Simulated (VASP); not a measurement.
# ZnBr2 (C2/m): band edges, masses and strain, part 5 of 11

Wanted: where the band edges of ZnBr2 lie, how heavy the carriers are and how strain moves the gap. The start is a computed cell from the Materials Project.

VASP 6.6.1, plane waves and PAW; the level of theory is named at each step.

So far, least gap on mesh and path (eV): step 3 (bands on a dense mesh, PBEsol) 3.08; step 5 (bands with spin-orbit coupling, PBEsol, spin-orbit coupling) 3.03.

### 7. Dielectric tensor, Born charges and zone-centre modes (continued)

Level of this step: PBEsol; plane waves and PAW (Zn, Br) (VASP).

From OUTCAR (step 7):

```text
   k-points           NKPTS =    242   k-points in BZ     NKDIM =    242   number of bands    NBANDS=     19

   NELECT =      26.0000    total number of electrons

  Total       -0.9695560     -1.8108678     -0.1687945      0.0000000      0.0000000      0.0021575
  in kB      -16.5055617    -30.8279157     -2.8735297      0.0000000      0.0000000      0.0367285
  external PRESSURE =     -16.7356691 kB  Pullay stress =       0.0000000 kB

 POSITION                                       TOTAL-FORCE (eV/Angst)
 -----------------------------------------------------------------------------------
      0.00000      0.00000      0.00000         0.000000      0.000000      0.000000
      0.72001      0.00000      5.54361        -0.001559      0.000000      0.000003
      4.36026      0.00000      1.41223         0.001559      0.000000     -0.000003
 -----------------------------------------------------------------------------------
    total drift:                               -0.000000     -0.000000     -0.000000

 MACROSCOPIC STATIC DIELECTRIC TENSOR (including local field effects in DFT)
 ------------------------------------------------------
           4.052519     0.000000    -0.054345
           0.000000     3.924254     0.000000
          -0.054344     0.000000     2.689055
 ------------------------------------------------------

 PIEZOELECTRIC TENSOR (including local field effects)  for field in x, y, z        (C/m^2)
          XX          YY          ZZ          XY          YZ          ZX
  --------------------------------------------------------------------------------
  x     0.00000     0.00000     0.00000     0.00000     0.00000     0.00000
  y     0.00000     0.00000     0.00000     0.00000     0.00000     0.00000
  z     0.00000     0.00000     0.00000     0.00000     0.00000     0.00000

 BORN EFFECTIVE CHARGES (including local field effects) (in |e|, cummulative output)
 ---------------------------------------------------------------------------------
 ion    1
    1     2.66756     0.00000     0.02412
    2     0.00000     2.83169     0.00000
    3    -0.06945     0.00000     1.05759
 ion    2
    1    -1.33378     0.00000    -0.01206
    2     0.00000    -1.41585     0.00000
    3     0.03472     0.00000    -0.52880
 ion    3
    1    -1.33378     0.00000    -0.01206
    2     0.00000    -1.41585     0.00000
    3     0.03472     0.00000    -0.52880

 Eigenvectors and eigenvalues of the dynamical matrix
 ----------------------------------------------------

   1 f  =    7.524659 THz    47.278827 2PiTHz  250.995608 cm-1    31.119475 meV
             X         Y         Z           dx          dy          dz
      0.000000  0.000000  0.000000    -0.551741   -0.000000    0.636701
      0.720014  0.000000  5.543610     0.249611    0.000000   -0.287735
      4.360256  0.000000  1.412233     0.249611   -0.000000   -0.287735

   2 f  =    4.640623 THz    29.157894 2PiTHz  154.794521 cm-1    19.192066 meV
             X         Y         Z           dx          dy          dz
      0.000000  0.000000  0.000000    -0.000000   -0.000000    0.000000
      0.720014  0.000000  5.543610     0.274183    0.000000   -0.651785
      4.360256  0.000000  1.412233    -0.274183   -0.000000    0.651785

   3 f  =    2.915484 THz    18.318527 2PiTHz   97.250080 cm-1    12.057468 meV
             X         Y         Z           dx          dy          dz
      0.000000  0.000000  0.000000     0.642780    0.000000    0.558679
      0.720014  0.000000  5.543610    -0.280867    0.000000   -0.241805
      4.360256  0.000000  1.412233    -0.280867   -0.000000   -0.241805

   4 f  =    2.168899 THz    13.627594 2PiTHz   72.346680 cm-1     8.969841 meV
             X         Y         Z           dx          dy          dz
      0.000000  0.000000  0.000000     0.000000   -0.000000   -0.000000
      0.720014  0.000000  5.543610     0.651785   -0.000000    0.274183
      4.360256  0.000000  1.412233    -0.651785    0.000000   -0.274183

   5 f  =    2.134896 THz    13.413947 2PiTHz   71.212464 cm-1     8.829216 meV
             X         Y         Z           dx          dy          dz
      0.000000  0.000000  0.000000     0.000000    0.000000    0.000000
      0.720014  0.000000  5.543610    -0.000000   -0.707107   -0.000000
      4.360256  0.000000  1.412233     0.000000    0.707107    0.000000

   6 f  =    0.050495 THz     0.317269 2PiTHz    1.684328 cm-1     0.208830 meV
             X         Y         Z           dx          dy          dz
      0.000000  0.000000  0.000000     0.000000    0.558157   -0.000000
      0.720014  0.000000  5.543610     0.000000    0.586712   -0.000000
      4.360256  0.000000  1.412233     0.000000    0.586712   -0.000000

   7 f/i=    0.001196 THz     0.007513 2PiTHz    0.039886 cm-1     0.004945 meV
             X         Y         Z           dx          dy          dz
      0.000000  0.000000  0.000000    -0.399522    0.000000    0.361392
      0.720014  0.000000  5.543610    -0.441793    0.000000    0.399635
      4.360256  0.000000  1.412233    -0.441793    0.000000    0.399635

   8 f/i=    0.051111 THz     0.321142 2PiTHz    1.704889 cm-1     0.211379 meV
             X         Y         Z           dx          dy          dz
      0.000000  0.000000  0.000000    -0.350426    0.000000   -0.389725
      0.720014  0.000000  5.543610    -0.404509    0.000000   -0.446128
      4.360256  0.000000  1.412233    -0.404509    0.000000   -0.446128

   9 f/i=    2.187106 THz    13.741995 2PiTHz   72.954017 cm-1     9.045141 meV
             X         Y         Z           dx          dy          dz
      0.000000  0.000000  0.000000    -0.000000   -0.829735   -0.000000
      0.720014  0.000000  5.543610    -0.000000    0.394677   -0.000000
      4.360256  0.000000  1.412233    -0.000000    0.394677   -0.000000

 MACROSCOPIC STATIC DIELECTRIC TENSOR IONIC CONTRIBUTION
 ------------------------------------------------------
           5.465450     0.000000     1.292960
           0.000000    -0.000000    -0.000000
           1.292960    -0.000000     0.617470
 ------------------------------------------------------

 ELASTIC MODULI CONTR FROM IONIC RELAXATION (kBar)
 Direction    XX          YY          ZZ          XY          YZ          ZX
 --------------------------------------------------------------------------------
 XX        -238.7804   -200.1278   -288.9300      0.0000     -0.0000    166.1209
 YY        -200.1278   -189.9296   -200.8060      0.0000     -0.0000    177.8409
 ZZ        -288.9300   -200.8060   -426.6520      0.0000     -0.0000    129.0793
 XY           0.0000      0.0000      0.0000   -123.2599     95.1431     -0.0000
 YZ          -0.0000     -0.0000     -0.0000     95.1431    -73.4400      0.0000
 ZX         166.1209    177.8409    129.0793     -0.0000      0.0000   -182.7319
 --------------------------------------------------------------------------------

 PIEZOELECTRIC TENSOR IONIC CONTR  for field in x, y, z        (C/m^2)
          XX          YY          ZZ          XY          YZ          ZX
  --------------------------------------------------------------------------------
  x     0.00000    -0.00000     0.00000     0.00000    -0.00000     0.00000
  y    -0.00000    -0.00000     0.00000     0.00000    -0.00000     0.00000
  z     0.00000     0.00000     0.00000     0.00000    -0.00000    -0.00000

[... 7 parts as in an earlier step ...]

[... 3 further parts left out ...]
```

Energies printed during the response cycles are not total energies of the cell. With imaginary modes the cell is no minimum, so the ionic parts of its dielectric, piezoelectric and elastic tensors have no meaning.

Numbers from this step:

* bands: 19
* irreducible k-points: 242
* pressure of the cell: -1.674 GPa
* largest force of the cell: 0.001559 eV/Å
* Fermi energy: -1.141 eV

Electronic dielectric tensor with local fields:

```
 4.05  0.00 -0.05
 0.00  3.92  0.00
-0.05  0.00  2.69
```

Ionic part of the static dielectric tensor:

```
5.47 0.00 1.29
0.00 0.00 0.00
1.29 0.00 0.62
```

Born effective charge (e), principal values of the symmetric part by kind of site:

```tsv
atom	atoms with these values	low	middle	high	mean
Zn1	1	1.06	2.67	2.83	2.19
Br2	2	-1.42	-1.33	-0.53	-1.09
```

In full for Zn1:

```
 2.67  0.00  0.02
 0.00  2.83  0.00
-0.07  0.00  1.06
```

Lines of the infrared spectrum (strongest = 100):

```tsv
position (cm⁻¹)	squared mode dipole, relative
71	0.0
72	0.0
97	100
155	0.0
251	82
```

Transverse limit, no LO-TO splitting. The modes at Γ (shares of kinetic energy by element, %) (negative means imaginary):

```tsv
mode	frequency (cm⁻¹)	symmetry	IR	Zn %	Br %
1	-73.0	Au	0.17	69	31
2	-1.7	acoustic	2.9e-5	27	73
3	0.0	acoustic	1.4e-9	29	71
4	1.7	acoustic	9.2e-5	31	69
5	71.2	Bg	0	0	100
6	72.3	Ag	0	0	100
7	97.3	Bu	0.098	73	27
8	154.8	Ag	0	0	100
9	251.0	Bu	0.080	71	29
```

Displacements in mode 1 (-73.0 cm⁻¹), the largest set to 1:
```
Zn1  0.00 -1.00  0.00
Br2  0.00  0.43  0.00
Br3  0.00  0.43  0.00
```

Displacements in mode 7 (97.3 cm⁻¹), the largest set to 1:
```
Zn1  1.00  0.00  0.87
Br2 -0.40  0.00 -0.34
Br3 -0.40  0.00 -0.34
```

### 8. Bands on the mesh of the strain series

The unstrained gap is taken on the mesh of the strained cells, so that mesh errors cancel.

INCAR reads:

```
SYSTEM = ZnBr2
PREC = Accurate
ENCUT = 400
EDIFF = 1E-06
NELM = 100
ISMEAR = 0
SIGMA = 0.02
LREAL = .FALSE.
ALGO = Normal
GGA = PS
NBANDS = 26
LORBIT = 11
LWAVE = .FALSE.
LCHARG = .FALSE.
KPAR = 4
ISIF = 2
```

POSCAR reads:

```
ZnBr2
1.0
    3.1604700000     -2.1405320000      0.0000000000
    3.1604700000      2.1405320000      0.0000000000
   -1.2406700000      0.0000000000      6.9558430000
Zn Br
1 2
Direct
    0.0000000000      0.0000000000      0.0000000000
    0.2703384834      0.2703384834      0.7969717345
    0.7296615166      0.7296615166      0.2030282655
```

KPOINTS reads:

```
Automatic mesh
0
Gamma
8 8 4
0 0 0
```

KPOINTS_OPT reads:

```
Line mode
16
Line-mode
Reciprocal
  0.00000000   0.00000000   0.00000000 GAMMA
 -0.50000000  -0.50000000   0.00000000 Y

 -0.50000000  -0.50000000   0.00000000 Y
 -0.52461403  -0.52461403   0.31338310 F

 -0.52461403  -0.52461403   0.31338310 F
 -0.50000000  -0.50000000   0.50000000 L

 -0.50000000  -0.50000000   0.50000000 L
 -0.65026107  -0.34973893   0.50000000 I

 -0.34973893   0.34973893   0.50000000 I1
  0.00000000   0.00000000   0.50000000 Z

  0.00000000   0.00000000   0.50000000 Z
 -0.47538597  -0.47538597   0.68661690 F1

 -0.50000000  -0.50000000   0.00000000 Y
 -0.63167368  -0.36832632   0.00000000 X1

 -0.36832632   0.36832632   0.00000000 X
  0.00000000   0.00000000   0.00000000 GAMMA

  0.00000000   0.00000000   0.00000000 GAMMA
 -0.50000000   0.00000000   0.00000000 N

 -0.50000000   0.00000000   0.50000000 M
  0.00000000   0.00000000   0.00000000 GAMMA
```

The projector-augmented-wave data sets are Zn and Br (PBE family, release 64).

Launch:

```bash
> mpirun -np 4 vasp_std
```

The program printed:

```text
[... set-up lines as in an earlier step ...]
 entering main loop
       N       E                     dE             d eps       ncg     rms          rms(c)
DAV:   1     0.163921004150E+03    0.16392E+03   -0.97293E+03  4056   0.807E+02
DAV:   2     0.102480552665E+02   -0.15367E+03   -0.14220E+03  4516   0.211E+02
DAV:   3    -0.766739201553E+01   -0.17915E+02   -0.17744E+02  4962   0.753E+01
DAV:   4    -0.797345824419E+01   -0.30607E+00   -0.30579E+00  4750   0.109E+01
DAV:   5    -0.797556509826E+01   -0.21069E-02   -0.21067E-02  5148   0.834E-01    0.611E+00
DAV:   6    -0.758820691230E+01    0.38736E+00   -0.59216E-01  5032   0.236E+01    0.447E+00
DAV:   7    -0.755146383188E+01    0.36743E-01   -0.25778E-01  4796   0.289E+00    0.165E+00
DAV:   8    -0.754841652082E+01    0.30473E-02   -0.10695E-02  4664   0.675E-01    0.328E-01
DAV:   9    -0.754804086668E+01    0.37565E-03   -0.16837E-03  5570   0.451E-01    0.593E-02
DAV:  10    -0.754808094678E+01   -0.40080E-04   -0.21459E-04  4570   0.127E-01    0.444E-02
DAV:  11    -0.754810700398E+01   -0.26057E-04   -0.24331E-05  4434   0.402E-02    0.756E-03
DAV:  12    -0.754810895839E+01   -0.19544E-05   -0.62334E-06  4920   0.308E-02    0.293E-03
DAV:  13    -0.754810966384E+01   -0.70546E-06   -0.10140E-06  3946   0.600E-03
   1 F= -.75481097E+01 E0= -.75481097E+01  d E =-.155202E-11
 Start KPOINTS_OPT (optional k-point list driver)
k-point batch [1-78\160]
       N       E                     dE             ncg
DAV:   1     0.593613330734E+03   -0.51136E+05     4064
DAV:   2    -0.111478048163E+05   -0.11741E+05     4562
DAV:   3    -0.124904147067E+05   -0.13426E+04     5118
DAV:   4    -0.125119920882E+05   -0.21577E+02     4686
DAV:   5    -0.125121363900E+05   -0.14430E+00     5226
DAV:   6    -0.125121382858E+05   -0.18959E-02     4910
DAV:   7    -0.125121383201E+05   -0.34222E-04     5188
DAV:   8    -0.125121383207E+05   -0.64070E-06     3492
[...]
k-point batch [157-160\160]
       N       E                     dE             ncg
DAV:   1     0.379587935983E+05   -0.41694E+02      208
DAV:   2     0.373310327617E+05   -0.62776E+03      240
DAV:   3     0.372566834354E+05   -0.74349E+02      248
DAV:   4     0.372553999368E+05   -0.12835E+01      238
DAV:   5     0.372553912969E+05   -0.86400E-02      272
DAV:   6     0.372553911703E+05   -0.12654E-03      246
DAV:   7     0.372553911677E+05   -0.26664E-05      264
DAV:   8     0.372553911676E+05   -0.58084E-07      176
```

The job ended after 27 s (4 MPI ranks of Intel Xeon 6975P-C (Granite Rapids), shared host; peak memory 1.2 GiB).

Parts of OUTCAR (step 8):

```text
   k-points           NKPTS =     78   k-points in BZ     NKDIM =     78   number of bands    NBANDS=     26

   NELECT =      26.0000    total number of electrons

 E-fermi :  -1.1610

 k-point     1 :       0.0000    0.0000    0.0000
  band No.  band energies     occupation
    ...
      9      -2.1774      2.00000
     10      -1.7502      2.00000
     11      -1.5639      2.00000
     12      -1.4092      2.00000
     13      -1.3405      2.00000
     14       1.8394      0.00000
     15       3.7205      0.00000
     16       5.1654      0.00000
     17       6.9884      0.00000
     18       7.7907      0.00000
    ...

  Total       -0.9654735     -1.8072879     -0.1675410      0.0000000      0.0000000      0.0021122
  in kB      -16.4360629    -30.7669723     -2.8521912      0.0000000      0.0000000      0.0359574
  external PRESSURE =     -16.6850754 kB  Pullay stress =       0.0000000 kB

 POSITION                                       TOTAL-FORCE (eV/Angst)
 -----------------------------------------------------------------------------------
      0.00000      0.00000      0.00000         0.000000      0.000000      0.000000
      0.72001      0.00000      5.54361        -0.001573      0.000000     -0.000076
      4.36026      0.00000      1.41223         0.001573      0.000000      0.000076
 -----------------------------------------------------------------------------------
    total drift:                               -0.000000     -0.000000     -0.000000

  FREE ENERGIE OF THE ION-ELECTRON SYSTEM (eV)
  ---------------------------------------------------
  free  energy   TOTEN  =        -7.5481096638 eV

  energy  without entropy=       -7.5481096638  energy(sigma->0) =       -7.54810966

[... 8 parts as in an earlier step ...]

[... 8 further parts left out ...]
```

Numbers from this step:

- SCF cycles: 13
- bands: 26
- irreducible k-points: 78
- free energy (TOTEN): -7.548 eV
- Fermi energy: -1.161 eV
- pressure: -1.669 GPa
- least gap on mesh and path: 3.085 eV
- least direct gap on mesh and path: 3.180 eV

Electronic bands along the path, in eV, zero at the valence-band top; v1 is the highest filled band, c1 the lowest empty one:

```tsv
point	v4	v3	v2	v1	c1	c2	c3	c4
Γ	-0.50	-0.32	-0.16	-0.10	3.08	4.97	6.41	8.23
0.53 of the way	-1.55	-1.21	-0.42	-0.29	4.09	5.61	7.62	7.90
Y	-2.17	-1.40	-0.59	-0.26	3.29	5.55	7.41	7.65
0.47 of the way	-2.16	-1.40	-0.60	-0.30	3.33	5.63	7.49	7.71
F	-2.14	-1.39	-0.63	-0.41	3.43	5.82	7.76	7.86
0.47 of the way	-2.14	-1.40	-0.64	-0.45	3.46	5.89	7.93	7.98
L	-2.14	-1.41	-0.65	-0.46	3.47	5.92	7.97	8.12
0.47 of the way	-2.31	-1.58	-0.61	-0.37	3.74	6.39	7.63	8.39
I	-2.46	-1.94	-0.47	-0.33	4.28	7.36	7.49	8.48
jump to I1	-2.46	-1.94	-0.47	-0.33	4.28	7.36	7.49	8.48
0.47 of the way	-1.60	-1.26	-0.51	-0.28	4.52	7.05	7.35	7.61
Z	-0.48	-0.35	-0.35	-0.14	3.69	4.99	6.44	7.63
0.47 of the way	-1.32	-1.08	-0.52	-0.39	4.27	6.01	7.46	7.81
F1	-2.14	-1.39	-0.63	-0.41	3.43	5.82	7.76	7.86
jump to Y	-2.17	-1.40	-0.59	-0.26	3.29	5.55	7.41	7.65
0.47 of the way	-2.29	-1.49	-0.63	-0.25	3.51	5.94	7.49	7.64
X1	-2.45	-1.78	-0.59	-0.36	4.07	7.02	7.53	8.07
jump to X	-2.45	-1.78	-0.59	-0.36	4.07	7.02	7.53	8.07
0.47 of the way	-1.79	-1.36	-0.72	-0.16	4.61	6.86	7.71	8.92
Γ	-0.50	-0.32	-0.16	-0.10	3.08	4.97	6.41	8.23
0.47 of the way	-1.42	-0.85	-0.24	-0.08	4.09	5.89	6.81	8.57
N	-1.87	-0.89	-0.54	-0.05	3.85	6.38	8.26	8.58
jump to M	-1.84	-0.80	-0.34	0.00	3.61	6.01	7.85	7.98
0.47 of the way	-1.57	-0.82	-0.22	-0.07	4.17	5.75	6.97	8.77
Γ	-0.50	-0.32	-0.16	-0.10	3.08	4.97	6.41	8.23
```

Of the projections kept (Zn, Br), the largest for each band there; the rest of the weight can lie on other orbitals:

```tsv
point	v4	v3	v2	v1	c1	c2	c3	c4
Γ	Br 0.89	Br 0.98	Br 0.85	Br 1.00	Zn 0.51	Zn 0.63	Zn 0.71	Br 0.62
Y	Br 0.90	Br 0.93	Br 0.90	Br 0.87	Zn 0.59	Zn 0.50	Br 0.71	Zn 0.52
F	Br 0.90	Br 0.93	Br 0.90	Br 0.87	Zn 0.58	Zn 0.50	Br 0.71	Zn 0.51
L	Br 0.90	Br 0.93	Br 0.90	Br 0.87	Zn 0.58	Zn 0.51	Zn 0.51	Br 0.72
I	Br 0.82	Br 0.89	Br 0.94	Br 0.89	Zn 0.52	Br 0.52	Zn 0.51	Br 0.62
I1	Br 0.82	Br 0.89	Br 0.94	Br 0.89	Zn 0.52	Br 0.52	Zn 0.51	Br 0.62
```

The value for the least gap on mesh and path stays at 3.08 eV, as in step 3 (changed since: k-mesh 8×8×4 and points per path segment 16).

[end of part 5 of 11]

[Lines on the potential files, build, host, timing and source positions are cut from VASP's logs without a mark.]

[Logs are printed without paths, hosts, clocks, repeated set-up lines and the standing remarks that a program may print on its own settings, such as how far it seeks lower states.]

[Hosts, paths, dates, database ids (printed as entryN), source tags and the programs' standing remarks are cut or masked in the printed files.]

[In band tables of VASP the shares of atoms and orbitals are scaled to a sum of 1 inside the atoms' spheres.]

[Gaps and slopes under strain along one axis are those of the sampled path and mesh points; where strain splits equal valleys, another of them can be the edge.]
